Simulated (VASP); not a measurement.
# GaP: convergence, stacking-fault energies

GaP, F-43m (no. 216), 14 atoms in the cell. PBE, tilted supercell; PAW potentials Ga_d, P (PBE set). VASP 6.6.1.

Wanted: fault energies within 10 mJ/m².

Slip plane: (111); Slip vector: 1/6<112>.

The series start from k-point spacing (1/Å): 0.4; Cutoff (eV): 360; Layers: 4. Each series keeps the choices made before it, and each single choice may use up half of a tolerance. Times cover all steps of a run.

## k-point spacing (1/Å)

| k-point spacing (1/Å) | Fault energies, largest deviation (mJ/m²) | Time (s) |
|---|---|---|
| 0.8 | 24 | 145 |
| 0.4 | 3 | 315 |
| 0.28 (reference) | 0 | 466 |

Chosen: 0.4, the loosest value from which every tighter one stays within half of the tolerance.

## Cutoff (eV)

| Cutoff (eV) | Fault energies, largest deviation (mJ/m²) | Time (s) |
|---|---|---|
| 230 | 9 | 156 |
| 360 | 1 | 315 |
| 460 (reference) | 0 | 479 |

Chosen: 360.

## Layers

| Layers | Fault energies, largest deviation (mJ/m²) | Time (s) |
|---|---|---|
| 3 | 30 | 111 |
| 4 | 22 | 315 |
| 7 (reference) | 0 | 1360 |

Chosen: 7; the next looser run is off by more than half of the tolerance, so convergence isn't shown beyond this value.

## All choices together

| Input | Fault energies, largest deviation (mJ/m²) | Time (s) |
|---|---|---|
| unrelaxed, coarse mesh (naive) | 478 | 29 |
| chosen settings | 4 | 1360 |
| reference settings throughout | 0 | 6072 |

The chosen settings stay within the tolerance of the reference run, but the reference itself isn't shown to be converged in: Layers.

Values of the reference run: Fault energies: 0, 832.2, 1346, 856.8, 44.46 mJ/m².

## The input

INCAR.step1:
```
SYSTEM = GaP
PREC = Accurate ; ENCUT = 430
EDIFF = 1E-7 ; ISMEAR = 0
SIGMA = 0.05 ; ALGO = Normal
LREAL = .FALSE. ; LASPH = .TRUE.
NELM = 100 ; LWAVE = .FALSE.
LCHARG = .FALSE. ; IBRION = 2
NSW = 30 ; ISIF = 3
EDIFFG = -0.005 ; KPAR = 4
```

INCAR.step2:
```
SYSTEM = GaP
PREC = Accurate ; ENCUT = 360
EDIFF = 1E-6 ; ISMEAR = 0
SIGMA = 0.05 ; ALGO = Normal
LREAL = .FALSE. ; LASPH = .TRUE.
NELM = 100 ; LWAVE = .FALSE.
LCHARG = .FALSE. ; KPAR = 4
NCORE = 1
```

INCAR.step3, as INCAR.step2 but for:
```
+ IBRION = 2
+ NSW = 20
+ EDIFFG = -0.02
```

KPOINTS.step1:
```
k-points
0
Gamma
  7 7 7
```

KPOINTS.step2:
```
Automatic mesh
0
Gamma
  5 5 1
  0 0 0
```

POSCAR.step1:
```
GaP
1.0
    0.0000000000      2.7252500000      2.7252500000
    2.7252500000      0.0000000000      2.7252500000
    2.7252500000      2.7252500000      0.0000000000
Ga P
1 1
Direct
    0.0000000000      0.0000000000      0.0000000000
    0.2500000000      0.2500000000      0.2500000000
```

POSCAR.step2:
```
GaP
1.0
    2.7510089273     -2.7510089273      0.0000000000
    0.0000000000      2.7510089273     -2.7510089273
   13.7550446367     13.7550446367     11.0040357093
Ga P
7 7
Direct
    0.5714285710      0.1428571430      0.0178592860
    0.8571428570      0.7142857140      0.1607164290
    0.1428571430      0.2857142860      0.3035735710
    0.4285714290      0.8571428570      0.4464307140
    0.7142857140      0.4285714290      0.5892878570
    0.0000000000      0.0000000000      0.7321450000
    0.2857142860      0.5714285710      0.8750021430
    0.5357142860      0.0714285710      0.1250021430
    0.8214285710      0.6428571430      0.2678592860
    0.1071428570      0.2142857140      0.4107164290
    0.3928571430      0.7857142860      0.5535735710
    0.6785714290      0.3571428570      0.6964307140
    0.9642857140      0.9285714290      0.8392878570
    0.2500000000      0.5000000000      0.9821450000
```

POSCAR.step3:
```
GaP
1.0
    2.7510089273     -2.7510089273      0.0000000000
    0.0000000000      2.7510089273     -2.7510089273
   13.2965431488     13.9842953806     11.2332864533
Ga P
7 7
Selective dynamics
Direct
    0.5744051190      0.1443454170      0.0178592860  F F T
    0.8839289290      0.7276787500      0.1607164290  F F T
    0.1934527380      0.3110120830      0.3035735710  F F T
    0.5029765480      0.8943454170      0.4464307140  F F T
    0.8125003570      0.4776787500      0.5892878570  F F T
    0.1220241670      0.0610120830      0.7321450000  F F T
    0.4315479760      0.6443454170      0.8750021430  F F T
    0.5565479760      0.0818454170      0.1250021430  F F T
    0.8660717860      0.6651787500      0.2678592860  F F T
    0.1755955950      0.2485120830      0.4107164290  F F T
    0.4851194050      0.8318454170      0.5535735710  F F T
    0.7946432140      0.4151787500      0.6964307140  F F T
    0.1041670240      0.9985120830      0.8392878570  F F T
    0.4136908330      0.5818454170      0.9821450000  F F T
```

POSCAR.step4:
```
GaP
1.0
    2.7510089273     -2.7510089273      0.0000000000
    0.0000000000      2.7510089273     -2.7510089273
   12.8380416609     14.2135461246     11.4625371972
Ga P
7 7
Selective dynamics
Direct
    0.5773816670      0.1458336900      0.0178592860  F F T
    0.9107150000      0.7410717860      0.1607164290  F F T
    0.2440483330      0.3363098810      0.3035735710  F F T
    0.5773816670      0.9315479760      0.4464307140  F F T
    0.9107150000      0.5267860710      0.5892878570  F F T
    0.2440483330      0.1220241670      0.7321450000  F F T
    0.5773816670      0.7172622620      0.8750021430  F F T
    0.5773816670      0.0922622620      0.1250021430  F F T
    0.9107150000      0.6875003570      0.2678592860  F F T
    0.2440483330      0.2827384520      0.4107164290  F F T
    0.5773816670      0.8779765480      0.5535735710  F F T
    0.9107150000      0.4732146430      0.6964307140  F F T
    0.2440483330      0.0684527380      0.8392878570  F F T
    0.5773816670      0.6636908330      0.9821450000  F F T
```

POSCAR.step5:
```
GaP
1.0
    2.7510089273     -2.7510089273      0.0000000000
    0.0000000000      2.7510089273     -2.7510089273
   12.3795401730     14.4427968685     11.6917879412
Ga P
7 7
Selective dynamics
Direct
    0.5803582140      0.1473219640      0.0178592860  F F T
    0.9375010710      0.7544648210      0.1607164290  F F T
    0.2946439290      0.3616076790      0.3035735710  F F T
    0.6517867860      0.9687505360      0.4464307140  F F T
    0.0089296430      0.5758933930      0.5892878570  F F T
    0.3660725000      0.1830362500      0.7321450000  F F T
    0.7232153570      0.7901791070      0.8750021430  F F T
    0.5982153570      0.1026791070      0.1250021430  F F T
    0.9553582140      0.7098219640      0.2678592860  F F T
    0.3125010710      0.3169648210      0.4107164290  F F T
    0.6696439290      0.9241076790      0.5535735710  F F T
    0.0267867860      0.5312505360      0.6964307140  F F T
    0.3839296430      0.1383933930      0.8392878570  F F T
    0.7410725000      0.7455362500      0.9821450000  F F T
```

POSCAR.step6:
```
GaP
1.0
    2.7510089273     -2.7510089273      0.0000000000
    0.0000000000      2.7510089273     -2.7510089273
   11.9210386851     14.6720476125     11.9210386851
Ga P
7 7
Selective dynamics
Direct
    0.5833347620      0.1488102380      0.0178592860  F F T
    0.9642871430      0.7678578570      0.1607164290  F F T
    0.3452395240      0.3869054760      0.3035735710  F F T
    0.7261919050      0.0059530950      0.4464307140  F F T
    0.1071442860      0.6250007140      0.5892878570  F F T
    0.4880966670      0.2440483330      0.7321450000  F F T
    0.8690490480      0.8630959520      0.8750021430  F F T
    0.6190490480      0.1130959520      0.1250021430  F F T
    0.0000014290      0.7321435710      0.2678592860  F F T
    0.3809538100      0.3511911900      0.4107164290  F F T
    0.7619061900      0.9702388100      0.5535735710  F F T
    0.1428585710      0.5892864290      0.6964307140  F F T
    0.5238109520      0.2083340480      0.8392878570  F F T
    0.9047633330      0.8273816670      0.9821450000  F F T
```

Commands (each step's output is kept before the next begins):
```
cat potpaw_PBE.64/Ga_d/POTCAR potpaw_PBE.64/P/POTCAR > POTCAR
cp INCAR.step1 INCAR
cp KPOINTS.step1 KPOINTS
cp POSCAR.step1 POSCAR
mpirun -np 4 vasp_std > vasp.out
rm WAVECAR CHG
cp INCAR.step2 INCAR
cp KPOINTS.step2 KPOINTS
cp POSCAR.step2 POSCAR
mpirun -np 4 vasp_std > vasp.out
rm WAVECAR CHG
cp INCAR.step3 INCAR
cp POSCAR.step3 POSCAR
mpirun -np 4 vasp_std > vasp.out
rm WAVECAR CHG
cp POSCAR.step4 POSCAR
mpirun -np 4 vasp_std > vasp.out
rm WAVECAR CHG
cp POSCAR.step5 POSCAR
mpirun -np 4 vasp_std > vasp.out
rm WAVECAR CHG
cp POSCAR.step6 POSCAR
mpirun -np 4 vasp_std > vasp.out
```

The chosen input took VASP 6.6.1 1360 s on 4 cores (Intel Xeon 6975P-C (Granite Rapids)), a shared host.

## An input that fails: tetrahedra on too few k points

VASP's message: IBZKPT: tetrahedron method fails for NKPT<4. NKPT = 1.

Changes against the starting input:
```
(step 2)
- ISMEAR = 0
+ ISMEAR = -5
(KPOINTS.step2)
-  5 5 2
+  1 1 1
```
